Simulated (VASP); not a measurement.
# YbAlCu (P-62m) in VASP: notebook, part 2 of 2

VASP 6.6.1. Earlier steps stand in the parts before.

### 3 Single point, BLYP+D3(BJ)

This run uses another cell than the first one, of 17.73 Å³/atom.

INCAR

```
PREC = Accurate ; ENCUT = 520
EDIFF = 1E-6 ; ISMEAR = 0
SIGMA = 0.15 ; LREAL = False
LASPH = True ; NELM = 100
ALGO = Normal ; ISIF = 2
LWAVE = False ; LCHARG = False
GGA = B5 ; ALDAX = 1.0
AGGAX = 1.0 ; AGGAC = 1.0
ALDAC = 0.0 ; IVDW = 12
VDW_S6 = 1.0 ; VDW_S8 = 2.6996
VDW_A1 = 0.4298 ; VDW_A2 = 4.2359
NBANDS = 67
```

KPOINTS

```
regular mesh
0
Gamma
  5 5 8
```

POSCAR

```
YbAlCu
1.0
    6.8064903066      0.0000000028      0.0000000000
   -3.4032451557      5.8945935148      0.0000000000
    0.0000000000      0.0000000000      3.9771965304
Yb Al Cu
3 3 3
Direct
    0.4187522638      0.0000000000      0.5000000000
    0.0000000000      0.4187522638      0.5000000000
    0.5812477362      0.5812477362      0.5000000000
    0.7642457594      0.0000000000      0.0000000000
    0.0000000000      0.7642457594      0.0000000000
    0.2357542406      0.2357542406      0.0000000000
    0.3333333333      0.6666666667      0.0000000000
    0.6666666667      0.3333333333      0.0000000000
    0.0000000000      0.0000000000      0.5000000000
```

Potentials or basis: VASP PAW PBE potentials, release 64 (Yb, Al, Cu).

Command:

```sh
$ cat potpaw_PBE.64/Yb/POTCAR potpaw_PBE.64/Al/POTCAR potpaw_PBE.64/Cu/POTCAR > POTCAR
$ mpirun -np 1 vasp_std > vasp.out
```

OUTCAR:

```text
PREC = Accurate
   ENCUT = 520
   EDIFF = 1E-6
   ISMEAR = 0
   LREAL = False
   LASPH = True
   NELM = 100
   ISIF = 2
   GGA = B5
   IVDW = 12
 IVDW          = 12

 ion  position               nearest neighbor table
   1  0.419  0.000  0.500-   7 2.85   7 2.85   8 2.85   8 2.85   9 2.85   4 3.08   4 3.08   6 3.17
                             6 3.17   5 3.17   5 3.17   3 3.54   2 3.54   3 3.54   2 3.54
   2  0.000  0.419  0.500-   8 2.85   8 2.85   7 2.85   7 2.85   9 2.85   5 3.08   5 3.08   6 3.17
                             6 3.17   4 3.17   4 3.17   3 3.54   3 3.54   1 3.54   1 3.54
   3  0.581  0.581  0.500-   7 2.85   7 2.85   8 2.85   8 2.85   9 2.85   6 3.08   6 3.08   5 3.17
                             5 3.17   4 3.17   4 3.17   2 3.54   2 3.54   1 3.54   1 3.54
   4  0.764  0.000  0.000-   9 2.56   9 2.56   8 2.66   7 2.66   5 2.78   6 2.78   1 3.08   1 3.08
                             3 3.17   3 3.17   2 3.17   2 3.17
   5  0.000  0.764  0.000-   9 2.56   9 2.56   7 2.66   8 2.66   4 2.78   6 2.78   2 3.08   2 3.08
                             3 3.17   3 3.17   1 3.17   1 3.17
   6  0.236  0.236  0.000-   9 2.56   9 2.56   8 2.66   7 2.66   4 2.78   5 2.78   3 3.08   3 3.08
                             2 3.17   2 3.17   1 3.17   1 3.17
   7  0.333  0.667  0.000-   5 2.66   4 2.66   6 2.66   1 2.85   1 2.85   2 2.85   2 2.85   3 2.85
                             3 2.85
   8  0.667  0.333  0.000-   4 2.66   5 2.66   6 2.66   2 2.85   2 2.85   1 2.85   1 2.85   3 2.85
                             3 2.85
   9  0.000  0.000  0.500-   4 2.56   4 2.56   5 2.56   5 2.56   6 2.56   6 2.56   1 2.85   2 2.85
                             3 2.85

  LATTYP: Found a hexagonal cell.
 ALAT       =     6.8064903066
 C/A-ratio  =     0.5843241305

  Lattice vectors:

 A1 = (   6.8064903066,   0.0000000028,   0.0000000000)
 A2 = (  -3.4032451557,   5.8945935148,   0.0000000000)
 A3 = (   0.0000000000,   0.0000000000,   3.9771965304)

Analysis of symmetry for initial positions (statically):
=====================================================================
 Subroutine PRICEL returns:
 Original cell was already a primitive cell.

[... 163 lines left out ...]
   LEPSILON=     F    determine dielectric tensor
   LRPA    =     F    only Hartree local field effects (RPA)
 non-spin polarized calculation
 Gauss-broadening in eV      SIGMA  =   0.15
  energy-cutoff  :      520.00
  volume of cell :      159.57
 maximum number of plane-waves:      4347
 NGX is ok and might be reduce to    54
   NGX = 25   NGY = 25   NGZ = 15

 number of electron     114.0000080 magnetization

 Free energy of the ion-electron system (eV)
  ---------------------------------------------------
  ext. energy  EPLUGINS =         0.00000000
  ---------------------------------------------------
  free energy    TOTEN  =       -28.36813415 eV

  energy without entropy =      -28.27523455  energy(sigma->0) =      -28.32168435

 E-fermi :   5.7981     XC(G=0): -10.6937

 val. band max:        5.7817385518   @ k =   0.2000   0.2000   0.0000
 cond. band min:       5.8087635213   @ k =   0.2000   0.2000   0.0000
 fundamental gap:      0.0270249694
 Fermi energy:         5.7980921812

 k-point     1 :       0.0000    0.0000    0.0000
  band No.  band energies     occupation
      1     -45.3556      2.00000
      2     -45.3387      2.00000
      3     -45.3387      2.00000
      4     -18.1205      2.00000
      5     -17.9776      2.00000
      6     -17.9776      2.00000
[... 1669 lines left out ...]
     66       9.1140      0.00000
     67       9.4504      0.00000

 [... further k-points ...]

------------------------ aborting loop because EDIFF is reached ----------------------------------------

 Edisp (eV)   -9.31432

 E8    (eV) :    -7.1506

  FORCE on cell =-STRESS in cart. coord.  units (eV):
  Direction    XX          YY          ZZ          XY          YZ          ZX
  --------------------------------------------------------------------------------------
  -------------------------------------------------------------------------------------
  Total      -0.22853    -0.22853    -0.16766    -0.00000     0.00000    -0.00000
  in kB      -2.29458    -2.29458    -1.68342    -0.00000     0.00000    -0.00000
  external pressure =       -2.09 kB  Pullay stress =        0.00 kB

 VOLUME and BASIS-vectors are now :
 -----------------------------------------------------------------------------
  energy-cutoff  :      520.00
  volume of cell :      159.57
      direct lattice vectors                 reciprocal lattice vectors
     6.806490307  0.000000003  0.000000000     0.146918596  0.084823491  0.000000000
    -3.403245156  5.894593515  0.000000000    -0.000000000  0.169646982  0.000000000
     0.000000000  0.000000000  3.977196530     0.000000000  0.000000000  0.251433388

 POSITION                                       TOTAL-FORCE (eV/Angst)
 -----------------------------------------------------------------------------------
      2.85023      0.00000      1.98860        -0.001242     -0.000000      0.000000
     -1.42512      2.46837      1.98860         0.000621     -0.001076     -0.000000
      1.97813      3.42622      1.98860         0.000621      0.001076      0.000000
      5.20183      0.00000      0.00000         0.007475      0.000000      0.000000
     -2.60092      4.50492      0.00000        -0.003738      0.006474     -0.000000
      0.80233      1.38968      0.00000        -0.003738     -0.006474      0.000000
     -0.00000      3.92973      0.00000        -0.000000     -0.000000      0.000000
      3.40325      1.96486      0.00000        -0.000000      0.000000      0.000000
      0.00000      0.00000      1.98860        -0.000000      0.000000      0.000000
 -----------------------------------------------------------------------------------
    total drift:                               -0.000010     -0.000018      0.000003

  FREE ENERGIE OF THE ION-ELECTRON SYSTEM (eV)
  ---------------------------------------------------
  free  energy   TOTEN  =       -37.6824516293 eV

  energy  without entropy=      -37.5895520243  energy(sigma->0) =      -37.63600183
```

OSZICAR:

```text
N       E                     dE             d eps       ncg     rms          rms(c)
DAV:   1     0.127429363866E+04    0.12743E+04   -0.34506E+04  5360   0.104E+04
[... 13 lines left out ...]
DAV:  66    -0.283681558449E+02   -0.96209E-05   -0.77724E-05  6426   0.416E-01    0.260E-01
DAV:  67    -0.283681585547E+02   -0.27098E-05   -0.48089E-05  6348   0.171E-01    0.237E-01
DAV:  68    -0.283681563340E+02    0.22207E-05   -0.51736E-06  2923   0.823E-02    0.197E-01
DAV:  69    -0.283681555955E+02    0.73857E-06   -0.22411E-05  5644   0.514E-02    0.148E-01
DAV:  70    -0.283681428914E+02    0.12704E-04   -0.30816E-06  2325   0.178E-01    0.118E-01
DAV:  71    -0.283681336612E+02    0.92302E-05   -0.83518E-06  4133   0.265E-01    0.712E-02
DAV:  72    -0.283681341544E+02   -0.49314E-06   -0.49829E-06  3707   0.410E-02
   1 F= -.37682452E+02 E0= -.37636002E+02  d E =-.928996E-01
```

Run time: 34 min. Hardware: 1 thread of Intel Xeon Platinum 8375C at 2.90GHz (Ice Lake), shared host; peak memory 0.45 GiB.

What came out:

```
Free energy                : -37.6825 eV
Pressure                   : -0.2 GPa
Largest force              : 0.007 eV/Å
Band gap on the k mesh     : zero (bands 57 and 58 overlap by 1.27 eV)
Dispersion energy per atom : -1.035 eV
```

Forces on the atoms (eV/Å):
```
Yb  -0.001  0.000  0.000
Yb   0.001 -0.001  0.000
Yb   0.001  0.001  0.000
Al   0.007  0.000  0.000
Al  -0.004  0.006  0.000
Al  -0.004 -0.006  0.000
Cu   0.000  0.000  0.000
Cu   0.000  0.000  0.000
Cu   0.000  0.000  0.000
```

Levels at points of the mesh, in eV from the Fermi level:
```csv
k point,band 54,band 55,band 56,band 57,band 58,band 59,band 60,band 61
"(0.00, 0.00, 0.00)",-0.37,-0.37,0.41,0.82,0.96,1.69,1.69,1.90
"(0.00, 0.00, 0.50)",-0.38,-0.38,-0.23,-0.23,-0.23,-0.23,1.07,1.63
```

Caveat: the dispersion term is far too large for a dense solid, which distorts pressure and volume; the PAW data sets were made with another functional, which shifts forces and pressure a little; spin-orbit coupling is left out, which moves the levels of the heavy elements. Spin polarisation is off, so any magnetic state and its effect on volume and gap are missing.

The gap in the log of VASP goes by the Fermi energy; the results here count the filled bands.